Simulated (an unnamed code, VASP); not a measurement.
# Hf3N4 (Pnma): VASP beside the unnamed code, part 3 of 3

One calculation is typed for both programs; each brings its own data sets. How far apart do they land? Of the first pair: The structure shown is the start of the unnamed-code relaxation below; VASP solves that cell, so the two are compared at the walk's first step.

VASP 6.6.1 and the unnamed code.

So far. Step 4 (Side by side): The forces differ by 23 meV/Å r.m.s., which is 36.5 % of the r.m.s. force of 0.063 eV/Å (both taken over all components). Step 5 (unnamed code: relaxation, PBE): This is the run of step 2 again, met here at its other cell.

### 6. VASP: single point, PBE, relaxed cell, pair 2

Level of this step: PBE; plane waves and PAW (Hf_pv, N) (VASP).

The same cell, functional, mesh and smearing now go to VASP, with its own data sets.

INCAR reads:

```
SYSTEM = Hf3N4
PREC = Accurate
ENCUT = 600
EDIFF = 1E-06
NELM = 120
ISMEAR = -1
SIGMA = 0.01
LREAL = .FALSE.
ALGO = Normal
GGA = PE
NBANDS = 120
LASPH = .TRUE.
LORBIT = 11
LWAVE = .FALSE.
LCHARG = .FALSE.
ISIF = 2
GGA_COMPAT = .FALSE.
EFERMI = MIDGAP
KPAR = 4
```

POSCAR reads:

```
Hf3N4
1.0
    9.8568027173      0.0000000000      0.0000000000
    0.0000000000      3.2503253029      0.0000000000
    0.0000000000      0.0000000000     10.7397246800
Hf N
12 16
Direct
    0.0698475354      0.7500000000      0.8749571795
    0.1062834522      0.7500000000      0.4068104781
    0.2265945193      0.7500000000      0.1457996658
    0.2734054807      0.2500000000      0.6457996658
    0.3937165478      0.2500000000      0.9068104781
    0.4301524646      0.2500000000      0.3749571795
    0.5698475354      0.7500000000      0.6250428205
    0.6062834522      0.7500000000      0.0931895219
    0.7265945193      0.7500000000      0.3542003342
    0.7734054807      0.2500000000      0.8542003342
    0.8937165478      0.2500000000      0.5931895219
    0.9301524646      0.2500000000      0.1250428205
    0.0088280123      0.7500000000      0.2246509563
    0.1032315801      0.2500000000      0.5298579753
    0.1415145001      0.2500000000      0.0174248221
    0.2386695797      0.2500000000      0.2847742239
    0.2613304203      0.7500000000      0.7847742239
    0.3584854999      0.7500000000      0.5174248221
    0.3967684199      0.7500000000      0.0298579753
    0.4911719877      0.2500000000      0.7246509563
    0.5088280123      0.7500000000      0.2753490437
    0.6032315801      0.2500000000      0.9701420247
    0.6415145001      0.2500000000      0.4825751779
    0.7386695797      0.2500000000      0.2152257761
    0.7613304203      0.7500000000      0.7152257761
    0.8584854999      0.7500000000      0.9825751779
    0.8967684199      0.7500000000      0.4701420247
    0.9911719877      0.2500000000      0.7753490437
```

KPOINTS reads:

```
Automatic mesh
0
Gamma
3 8 3
0 0 0
```

The projector-augmented-wave data sets are Hf_pv and N (PBE family, release 64).

Launch:

```console
$ mpirun -np 4 vasp_std
```

Output:

```text
[banner, memory and clock lines left out]
running    4 mpi-ranks, on    1 nodes
[...]
[... a notice as in an earlier step ...]

 LDA part: xc-table for (Slater+PW92), standard interpolation
 POSCAR, INCAR and KPOINTS ok, starting setup
[...]
entering main loop
       N       E                     dE             d eps       ncg     rms          rms(c)
DAV:   1     0.131226270296E+04    0.13123E+04   -0.11930E+05  4800   0.184E+03
DAV:   2    -0.233332944481E+03   -0.15456E+04   -0.14817E+04  5768   0.471E+02
DAV:   3    -0.355122692091E+03   -0.12179E+03   -0.12071E+03  5672   0.111E+02
DAV:   4    -0.357803491391E+03   -0.26808E+01   -0.26694E+01  5600   0.178E+01
[...]
DAV:  15    -0.299215192177E+03    0.30930E-05   -0.25629E-05  5472   0.196E-02    0.513E-02
DAV:  16    -0.299215187634E+03    0.45431E-05   -0.10090E-05  5520   0.970E-03    0.407E-02
DAV:  17    -0.299215187469E+03    0.16544E-06   -0.58405E-06  4984   0.839E-03
   1 F= -.29921519E+03 E0= -.29921519E+03  d E =0.000000E+00
```

From OUTCAR (step 6):

```text
  Total       -4.5920921     -4.7718808     -4.7494928     -0.0000000      0.0000000      0.0000000
  in kB      -21.3828275    -22.2200037    -22.1157553     -0.0000000      0.0000000      0.0000000
  external PRESSURE =     -21.9061955 kB  Pullay stress =       0.0000000 kB

 POSITION                                       TOTAL-FORCE (eV/Angst)
 -----------------------------------------------------------------------------------
      0.68847      2.43774      9.39680        -0.011416     -0.000000     -0.027732
      1.04762      2.43774      4.36903        -0.056044      0.000000      0.038360
      2.23350      2.43774      1.56585        -0.025827     -0.000000      0.006369
      2.69490      0.81258      6.93571         0.025827     -0.000000      0.006369
      3.88079      0.81258      9.73889         0.056044     -0.000000      0.038360
      4.23993      0.81258      4.02694         0.011416     -0.000000     -0.027732
      5.61687      2.43774      6.71279        -0.011416      0.000000      0.027732
      5.97602      2.43774      1.00083        -0.056044     -0.000000     -0.038360
      7.16190      2.43774      3.80401        -0.025827     -0.000000     -0.006369
      7.62331      0.81258      9.17388         0.025827      0.000000     -0.006369
      8.80919      0.81258      6.37069         0.056044      0.000000     -0.038360
      9.16833      0.81258      1.34293         0.011416      0.000000      0.027732
      0.08702      2.43774      2.41269         0.016751     -0.000000     -0.049482
      1.01753      0.81258      5.69053         0.002856     -0.000000     -0.032723
[...]
-----------------------------------------------------------------------------------
    total drift:                               -0.000000     -0.000000      0.000000

  FREE ENERGIE OF THE ION-ELECTRON SYSTEM (eV)
  ---------------------------------------------------
  free  energy   TOTEN  =      -299.2151874687 eV

  energy  without entropy=     -299.2151874687  energy(sigma->0) =     -299.21518747

[... 1 part as in an earlier step ...]

[... 2 further parts left out ...]
[key lines of the parts left out:]
E-fermi :   5.7251
```

The run ends at a pressure of -2.19 GPa, with forces up to 0.068 eV/Å.

### 7. Comparison

What differs besides the data sets and the points named for the pairs above, as far as they apply: the data sets hold 392 valence electrons in the unnamed code (on its default PAW (the set named soft_2) files) and 200 in VASP; the cutoff is 420 eV in the unnamed code and 600 eV in VASP; the unnamed code's pressure holds a Pulay correction, VASP's none. Total energies have different zeros and are not compared.

Both answers:

| quantity | unnamed code | VASP | difference |
| --- | --- | --- | --- |
| pressure (GPa) | 0.01 | -2.19 | +2.20 |
| gap on the k mesh (eV) | 0.992 | 1.002 | -0.011 |

Forces on 7 of the 28 atoms, those with the largest forces and the largest differences (eV/Å; atoms numbered as in POSCAR):

| atom | unnamed code x, y, z | VASP x, y, z |
| --- | --- | --- |
| Hf2 | 0.001, 0.000, 0.001 | -0.056, 0.000, 0.038 |
| Hf5 | -0.001, 0.000, 0.001 | 0.056, 0.000, 0.038 |
| Hf8 | 0.001, 0.000, -0.001 | -0.056, 0.000, -0.038 |
| Hf11 | -0.001, 0.000, -0.001 | 0.056, 0.000, -0.038 |
| N13 | -0.001, 0.000, 0.000 | 0.017, 0.000, -0.049 |
| N21 | -0.001, 0.000, 0.000 | 0.017, 0.000, 0.049 |
| N28 | 0.001, 0.000, 0.000 | -0.017, 0.000, 0.049 |

The forces differ by 23 meV/Å r.m.s., where the r.m.s. force is 0.001 eV/Å in the unnamed code and 0.023 eV/Å in VASP: the atoms lie near their places of rest in the unnamed code, so a percentage would say little (all taken over all components). A gap on the mesh is an upper bound, since the band edges may lie between its points; neither run holds spin-orbit coupling, which can move the band edges of a compound of Hf.

### 8. Summary of results

```
r.m.s. force difference (single point, PBE, start cell, pair 1)   : 23 meV/Å
r.m.s. force difference (single point, PBE, relaxed cell, pair 2) : 23 meV/Å
difference in pressure (single point, PBE, relaxed cell, pair 2)  : 2.2 GPa
```

What this shows: The difference in pressure is 2.2 GPa (single point, PBE, relaxed cell, pair 2), beyond the 1 GPa picked in this series as the mark of a large difference. The data sets hold unlike numbers of valence electrons (392 in the unnamed code and 200 in VASP), so part of the differences may come from the potentials. What causes the difference of the single point, PBE, start cell, pair 1 pair stays open here. By the marks of this series, far apart in the single point, PBE, relaxed cell, pair 2 pair: the r.m.s. force difference, 23 meV/Å and the difference in pressure, 2.2 GPa. What causes the difference of the single point, PBE, relaxed cell, pair 2 pair stays open here. How closely two codes agree says nothing of how well the functional describes the real material.

[Lines on the potential files, build, host, timing and source positions are cut from VASP's logs without a mark.]

[Logs are printed without paths, hosts, clocks, repeated set-up lines and the standing remarks that a program may print on its own settings, such as how far it seeks lower states.]

[Hosts, paths, dates, database ids (printed as entryN), source tags and the programs' standing remarks are cut or masked in the printed files.]

[VASP runs that did not converge can be left out without a line of their own.]
